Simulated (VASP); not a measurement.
# Ba2N: accuracy against cost in the precision settings and smearing, part 4 of 4

Aim: find what the precision settings and smearing change for Ba2N, and what they cost. The series runs use LDA. The start is a cell from a database of measured crystal structures.

VASP 6.6.1; LDA; plane waves and PAW (Ba_sv, N).

Still holding for the runs below: This run has no spin polarisation. Its electron count is odd, so without a moment it is a metal by construction. The k-mesh is coarse for a metal.

So far. Step 20 (Smearing: ISMEAR = 2, SIGMA = 0.5): Against the run before the energy at zero width moves by -1.92 meV an atom and the pressure by +0.01 GPa, after 14 cycles in 15 s. The entropy term T·S comes to 0.34 meV an atom in size.

### 21. Smearing: ISMEAR = -5

INCAR

```
SYSTEM = Ba2N
PREC = Accurate
ENCUT = 520
EDIFF = 1E-06
NELM = 100
ISMEAR = -5
SIGMA = 0.05
LREAL = .FALSE.
ALGO = Normal
GGA = CA
NBANDS = 18
LORBIT = 11
LWAVE = .FALSE.
LCHARG = .FALSE.
KPAR = 4
ISIF = 2
```

POSCAR

```
Ba2N
1.0
   -4.0290000000      0.0000000000      0.0000000000
    2.0145000000     -3.4892163519      0.0000000000
    2.0145000000      1.1630721173      7.4750000000
Ba N
2 1
Direct
    0.5329400000      0.2664700000      0.7994100000
    0.4670600000      0.7335300000      0.2005900000
    0.0000000000      0.0000000000      0.0000000000
```

KPOINTS

```
Automatic mesh
0
Gamma
7 7 7
0 0 0
```

PAW data sets: Ba_sv and N (PBE family, release 64).

Run with:

```
mpirun -np 4 vasp_std
```

Output:

```text
[... set-up lines as in an earlier step ...]
 entering main loop
       N       E                     dE             d eps       ncg     rms          rms(c)
DAV:   1     0.165783493654E+03    0.16578E+03   -0.10726E+04  1584   0.117E+03
DAV:   2    -0.825084986047E+01   -0.17403E+03   -0.17054E+03  2180   0.232E+02
DAV:   3    -0.206742805313E+02   -0.12423E+02   -0.12314E+02  2082   0.673E+01
DAV:   4    -0.210795706206E+02   -0.40529E+00   -0.40469E+00  2544   0.101E+01
[...]
DAV:  14    -0.151668783874E+02   -0.49453E-05   -0.38995E-06  1886   0.113E-02    0.287E-03
DAV:  15    -0.151668749329E+02    0.34546E-05   -0.13906E-06  1102   0.548E-03    0.101E-03
DAV:  16    -0.151668759146E+02   -0.98174E-06   -0.22933E-07   964   0.288E-03
   1 F= -.15166876E+02 E0= -.15166876E+02  d E =0.000000E+00
 -----------------------------------------------------------------------------
|                                                                             |
|           W    W    AA    RRRRR   N    N  II  N    N   GGGG   !!!           |
|           W    W   A  A   R    R  NN   N  II  NN   N  G    G  !!!           |
|           W    W  A    A  R    R  N N  N  II  N N  N  G       !!!           |
|           W WW W  AAAAAA  RRRRR   N  N N  II  N  N N  G  GGG   !            |
|           WW  WW  A    A  R   R   N   NN  II  N   NN  G    G                |
|           W    W  A    A  R    R  N    N  II  N    N   GGGG   !!!           |
|                                                                             |
|     Tetrahedron method does not include variations of the Fermi             |
|     occupations, so forces and stress will be inaccurate. We suggest        |
|     using a different smearing scheme ISMEAR = 1 or 2 for metals in         |
|     relaxations.                                                            |
|                                                                             |
 -----------------------------------------------------------------------------
```

The job ended after 15 s (4 MPI ranks of Intel Xeon 6975P-C (Granite Rapids), shared host; peak memory 0.92 GiB; 54 s of CPU time).

From OUTCAR (step 21):

```text
  Total       -1.5910530     -1.5910530     -1.0730278     -0.0000000      0.0000000      0.0000000
  in kB      -24.2582159    -24.2582159    -16.3600715     -0.0000000      0.0000000      0.0000000
  external PRESSURE =     -21.6255011 kB  Pullay stress =       0.0000000 kB

 POSITION                                       TOTAL-FORCE (eV/Angst)
 -----------------------------------------------------------------------------------
      0.00000      0.00000      5.97559        -0.000000      0.000000      0.317559
      0.00000     -2.32614      1.49941         0.000000     -0.000000     -0.317559
      0.00000      0.00000      0.00000         0.000000     -0.000000      0.000000
 -----------------------------------------------------------------------------------
    total drift:                               -0.000000     -0.000000     -0.000000

  FREE ENERGIE OF THE ION-ELECTRON SYSTEM (eV)
  ---------------------------------------------------
  free  energy   TOTEN  =       -15.1668759146 eV

  energy  without entropy=      -15.1668759146  energy(sigma->0) =      -15.16687591

[... 2 parts as in an earlier step ...]

[... 1 further part left out ...]
[key lines of the parts left out:]
E-fermi :   2.3651
```

With tetrahedra the forces and stress of a metal are not exact derivatives of the energy.

Against the first of the series the energy at zero width moves by -1.72 meV an atom and the pressure by +0.19 GPa, after 16 cycles in 15 s.

### 22. The smearing series as a table

This step: convergence of LDA results with the smearing; plane waves and PAW (VASP 6.6.1).

Derived from the runs above.

One cell and one 7×7×7 mesh. Free energy against width, by row:

| Fermi-Dirac width σ (eV) | free energy less that at the narrowest width (meV/atom) |
| --- | --- |
| 0.01 | 0 |
| 0.05 | -2.98 |
| 0.1 | -10.89 |
| 0.2 | -39.07 |
| 0.5 | -245.6 |

Differences are taken from the run with ISMEAR = -1, SIGMA = 0.01. Results of the series, by row:

| setting | status | energy less the reference (meV/atom) | pressure (GPa) | largest force difference (meV/Å) | SCF cycles | wall time (s) |
| --- | --- | --- | --- | --- | --- | --- |
| ISMEAR = -1, SIGMA = 0.01 | converged | 0 | -2.356 | 0 | 16 | 10.4 |
| ISMEAR = -1, SIGMA = 0.05 | converged | -0.284 | -2.282 | 8.564 | 15 | 9.8 |
| ISMEAR = -1, SIGMA = 0.1 | converged | -1.09 | -2.26 | 12.18 | 14 | 9.6 |
| ISMEAR = -1, SIGMA = 0.2 | converged | -2.735 | -2.239 | 12.51 | 15 | 10 |
| ISMEAR = -1, SIGMA = 0.5 | converged | 18.63 | -1.637 | 143.1 | 15 | 9.8 |
| ISMEAR = 2, SIGMA = 0.01 | converged | 0.08195 | -2.383 | 1.361 | 14 | 11.6 |
| ISMEAR = 2, SIGMA = 0.05 | converged | -0.01834 | -2.367 | 0.071 | 14 | 10.4 |
| ISMEAR = 2, SIGMA = 0.1 | converged | -0.1229 | -2.333 | 11.99 | 14 | 11 |
| ISMEAR = 2, SIGMA = 0.2 | converged | 0.158 | -2.282 | 13.18 | 15 | 12.2 |
| ISMEAR = 2, SIGMA = 0.5 | converged | -1.766 | -2.269 | 12.41 | 14 | 14.8 |
| ISMEAR = -5 | converged | -1.718 | -2.163 | 16.36 | 16 | 15.4 |

### 23. Summary of results

```json
{
  "spread of the pressure over the precision settings": "0.00293 GPa",
  "spread of the energy over the precision settings": "0.124 meV/atom",
  "spread of the pressure over the smearing": "0.745 GPa",
  "spread of the energy over the smearing": "21.4 meV/atom"
}
```

In words: Among the precision settings, PREC = Low moves the energy most against PREC = Accurate (-0.1 meV an atom). The fastest converged run is PREC = Low, at 5 s against 11 s; on a shared host such times are rough. LREAL = Auto is slower here: projection in real space pays only in large cells. LASPH acts on gradient terms inside the spheres, which LDA lacks, so this test can't show its weight. The usual rule keeps the entropy term T·S under 1 meV an atom, which holds up to a width of 0.01 eV for Fermi-Dirac and 0.5 eV for second-order Methfessel-Paxton. That rule is made for Methfessel-Paxton; with the other schemes the zero-width estimate is the energy to use. Farthest in energy from the narrowest smearing lies ISMEAR = -1, SIGMA = 0.5 (+18.6 meV an atom, +0.72 GPa, 143.1 meV/Å in forces). On a fixed mesh a narrow width is not the exact answer for a metal: it samples the Fermi surface more noisily.

[Lines on the potential files, build, host, timing and source positions are cut from VASP's logs without a mark.]

[Logs are printed without paths, hosts, clocks, repeated set-up lines and the standing remarks that a program may print on its own settings, such as how far it seeks lower states.]

[Hosts, paths, dates, database ids (printed as entryN), source tags and the programs' standing remarks are cut or masked in the printed files.]

[A measured line is paired with the nearest computed mode of its activity, which favours agreement.]

[In band tables of VASP the shares of atoms and orbitals are scaled to a sum of 1 inside the atoms' spheres.]
